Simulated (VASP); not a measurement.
# CuPd (Pm-3m) in VASP: notebook, part 2 of 2

VASP 6.6.1. The steps go on from the part before.

## Step 3: Relaxation of the atoms, r2SCAN

This run uses another cell than the first one, of 12.47 Å³/atom.

POSCAR

```
CuPd
1.0
    2.9214269100      0.0000000000      0.0000000000
    0.0000000000      2.9214269100      0.0000000000
    0.0000000000      0.0000000000      2.9214269100
Cu Pd
1 1
Direct
    0.0000000000      0.0000000000      0.0000000000
    0.5000000000      0.5000000000      0.5000000000
```

INCAR.step1

```
PREC = Accurate ; ENCUT = 520
ISMEAR = -1 ; SIGMA = 0.1
LREAL = False ; LASPH = True
NELM = 100 ; GGA = PE
ALGO = Normal ; EDIFF = 1E-4
LWAVE = True ; LCHARG = False
```

INCAR.step2

```
PREC = Accurate ; ENCUT = 520
EDIFF = 1E-6 ; ISMEAR = -1
SIGMA = 0.1 ; LREAL = False
LASPH = True ; NELM = 100
ALGO = Normal ; ISIF = 2
LWAVE = False ; LCHARG = False
METAGGA = R2SCAN ; LMIXTAU = True
IBRION = 2 ; NSW = 50
EDIFFG = -0.01 ; ISTART = 1
```

KPOINTS

```
regular mesh
0
Gamma
  11 11 11
```

Potentials or basis: VASP PAW PBE potentials, release 64 (Cu, Pd).

Started as:

```sh
$ cat potpaw_PBE.64/Cu/POTCAR potpaw_PBE.64/Pd/POTCAR > POTCAR
$ cp INCAR.step1 INCAR
$ mpirun -np 1 vasp_std > vasp.out
$ cp INCAR.step2 INCAR
$ mpirun -np 1 vasp_std > vasp.out
```

OUTCAR:

```text
PREC = Accurate
   ENCUT = 520
   EDIFF = 1E-6
   ISMEAR = -1
   LREAL = False
   LASPH = True
   NELM = 100
   ISIF = 2
   METAGGA = R2SCAN
   IBRION = 2
   NSW = 50
   EDIFFG = -0.01
   ISTART = 1

 ion  position               nearest neighbor table
   1  0.000  0.000  0.000-   2 2.53   2 2.53   2 2.53   2 2.53   2 2.53   2 2.53   2 2.53   2 2.53

   2  0.500  0.500  0.500-   1 2.53   1 2.53   1 2.53   1 2.53   1 2.53   1 2.53   1 2.53   1 2.53

  LATTYP: Found a simple cubic cell.
 ALAT       =     2.9214269100

  Lattice vectors:

 A1 = (   2.9214269100,   0.0000000000,   0.0000000000)
 A2 = (   0.0000000000,   2.9214269100,   0.0000000000)
 A3 = (   0.0000000000,   0.0000000000,   2.9214269100)

Analysis of symmetry for initial positions (statically):
=====================================================================
 Subroutine PRICEL returns:
 Original cell was already a primitive cell.

 Routine SETGRP: Setting up the symmetry group for a
 simple cubic supercell.

 Subroutine GETGRP returns: Found 48 space group operations
 (whereof 48 operations were pure point group operations)
 out of a pool of 48 trial point group operations.
[... 172 lines left out ...]
  band No.  band energies     occupation
      1       0.7671      2.00000
      2       4.0063      2.00000
      3       4.0063      2.00000
      4       6.4402      2.00000
      5       6.4402      2.00000
      6       6.4402      2.00000
      7       7.8922      2.00000
      8       7.8922      2.00000
      9       9.0304      1.78048
     10       9.0304      1.78048
     11       9.0304      1.78048
     12      18.9902      0.00000
     13      18.9902      0.00000
     14      18.9902      0.00000
[... 377 lines left out ...]
      1       2.5064      2.00000
      2       4.7326      2.00000
      3       4.8197      2.00000
      4       6.2079      2.00000
      5       6.2511      2.00000
      6       7.1972      2.00000
      7       7.3628      2.00000
      8       7.4295      2.00000
      9       7.9685      1.99999
     10       8.0885      1.99998
     11       8.7928      1.97734
     12      14.2212      0.00000
     13      20.6791      0.00000
     14      20.6852      0.00000

 [... further k-points ...]
[... 5 lines left out ...]
  --------------------------------------------------------------------------------------
  -------------------------------------------------------------------------------------
  Total        2.0461343      2.0461343      2.0461343     -0.0000000     -0.0000000     -0.0000000
  in kB      131.4799853    131.4799853    131.4799853     -0.0000000     -0.0000000     -0.0000000
  external PRESSURE =     131.4799853 kB  Pullay stress =       0.0000000 kB

 VOLUME and BASIS-vectors are now :
 -----------------------------------------------------------------------------
  energy-cutoff  :      520.00
  volume of cell :       24.93
      direct lattice vectors                 reciprocal lattice vectors
     2.921426910  0.000000000  0.000000000     0.342298483  0.000000000  0.000000000
     0.000000000  2.921426910  0.000000000     0.000000000  0.342298483  0.000000000
     0.000000000  0.000000000  2.921426910     0.000000000  0.000000000  0.342298483

 POSITION                                       TOTAL-FORCE (eV/Angst)
 -----------------------------------------------------------------------------------
      0.00000      0.00000      0.00000         0.000000      0.000000      0.000000
      1.46071      1.46071      1.46071         0.000000      0.000000      0.000000
 -----------------------------------------------------------------------------------
    total drift:                                0.000000      0.000000     -0.000000

  FREE ENERGIE OF THE ION-ELECTRON SYSTEM (eV)
  ---------------------------------------------------
  free  energy   TOTEN  =       -33.9909459773 eV

  energy  without entropy=      -33.9497890299  energy(sigma->0) =      -33.97036750

 reached required accuracy - stopping structural energy minimisation
```

It took 71 s on 1 thread of Intel Xeon 8259CL, shared host; peak memory 0.16 GiB.

What came out:

| Item | Value |
| --- | --- |
| Free energy | -33.9909 eV |
| Pressure after relaxing | 13.1 GPa |
| Band gap on the k mesh | zero (an odd number of electrons rules out a gap without spin polarisation) |

Final structure:
```
Cu Pd
1.0
     2.92143    0.00000    0.00000
     0.00000    2.92143    0.00000
     0.00000    0.00000    2.92143
Cu Pd
1 1
Direct
  0.00000 0.00000 0.00000
  0.50000 0.50000 0.50000
```

Caveat: the relaxation stopped at its first step, so nothing moved; the PAW data sets were made with another functional, which shifts forces and pressure a little.

## Step 4: Relaxation of the atoms, r2SCAN

This run uses another cell than the first one, of 14.06 Å³/atom.

POSCAR

```
CuPd
1.0
    3.0407988800      0.0000000000      0.0000000000
    0.0000000000      3.0407988800      0.0000000000
    0.0000000000      0.0000000000      3.0407988800
Cu Pd
1 1
Direct
    0.0000000000      0.0000000000      0.0000000000
    0.5000000000      0.5000000000      0.5000000000
```

INCAR.step1

```
SYSTEM = CuPd
  PREC = Accurate
  ENCUT = 520
  ISMEAR = -1
  SIGMA = 0.1
  LREAL = .FALSE.
  LASPH = .TRUE.
  NELM = 80
  GGA = PE
  ALGO = Normal
  EDIFF = 1E-4
  LWAVE = .TRUE.
  LCHARG = .FALSE.
```

INCAR.step2

```
SYSTEM = CuPd
  PREC = Accurate
  ENCUT = 520
  EDIFF = 1E-7
  ISMEAR = -1
  SIGMA = 0.1
  LREAL = .FALSE.
  LASPH = .TRUE.
  NELM = 80
  ALGO = Normal
  ISIF = 2
  LWAVE = .FALSE.
  LCHARG = .FALSE.
  METAGGA = R2SCAN
  LMIXTAU = .TRUE.
  IBRION = 2
  NSW = 50
  EDIFFG = -0.01
  ISTART = 1
```

KPOINTS

```
Automatic mesh
0
G
  11 11 11
  0 0 0
```

Started as:

```sh
$ cat potpaw_PBE.64/Cu/POTCAR potpaw_PBE.64/Pd/POTCAR > POTCAR
$ cp INCAR.step1 INCAR
$ mpirun -np 1 vasp_std > vasp.out
$ cp INCAR.step2 INCAR
$ mpirun -np 1 vasp_std > vasp.out
```

It took 2.1 min on 1 thread of AMD EPYC 7R43 (Zen 3), shared host; peak memory 0.13 GiB.

It converged, with:

* Free energy: -34.0132 eV
* Pressure after relaxing: -8.4 GPa
* Band gap on the k mesh: zero (an odd number of electrons rules out a gap without spin polarisation)

Final structure:
```
Cu Pd
1.0
     3.04080    0.00000    0.00000
     0.00000    3.04080    0.00000
     0.00000    0.00000    3.04080
Cu Pd
1 1
Direct
  0.00000 0.00000 0.00000
  0.50000 0.50000 0.50000
```

Levels at points of the mesh, in eV from the Fermi level:
```
           k point  band 8  band 9  band 10  band 11  band 12  band 13  band 14
(0.00, 0.00, 0.00)   -1.18   -0.24    -0.24    -0.24     9.20     9.20     9.20
```

Caveat: the relaxation stopped at its first step, so nothing moved; the PAW data sets were made with another functional, which shifts forces and pressure a little.

## Step 5: Overview

| task | cell | cutoff (eV) | gap on the mesh (eV) | pressure (GPa) |
| --- | --- | --- | --- | --- |
| relaxation of cell and atoms | relaxed from a = 2.988 Å, 2 atoms | 600 | none | 0.0 |
| relaxation of the atoms | atoms relaxed from a = 2.921 Å, 2 atoms | 520 | none | 13.1 |
| relaxation of the atoms | atoms relaxed from a = 3.041 Å, 2 atoms | 520 | none | -8.4 |

Alike in all rows: level r2SCAN; potentials or basis VASP PAW PBE potentials, release 64 (Cu, Pd); no spin polarisation; k mesh 11 × 11 × 11; smearing fermi-dirac 0.1 eV.

Caveats: the PAW data sets were made with another functional, which shifts forces and pressure a little; the relaxation stopped at its first step, so nothing moved (at least some runs).

Absolute energies hang on the potentials; compare differences alone.
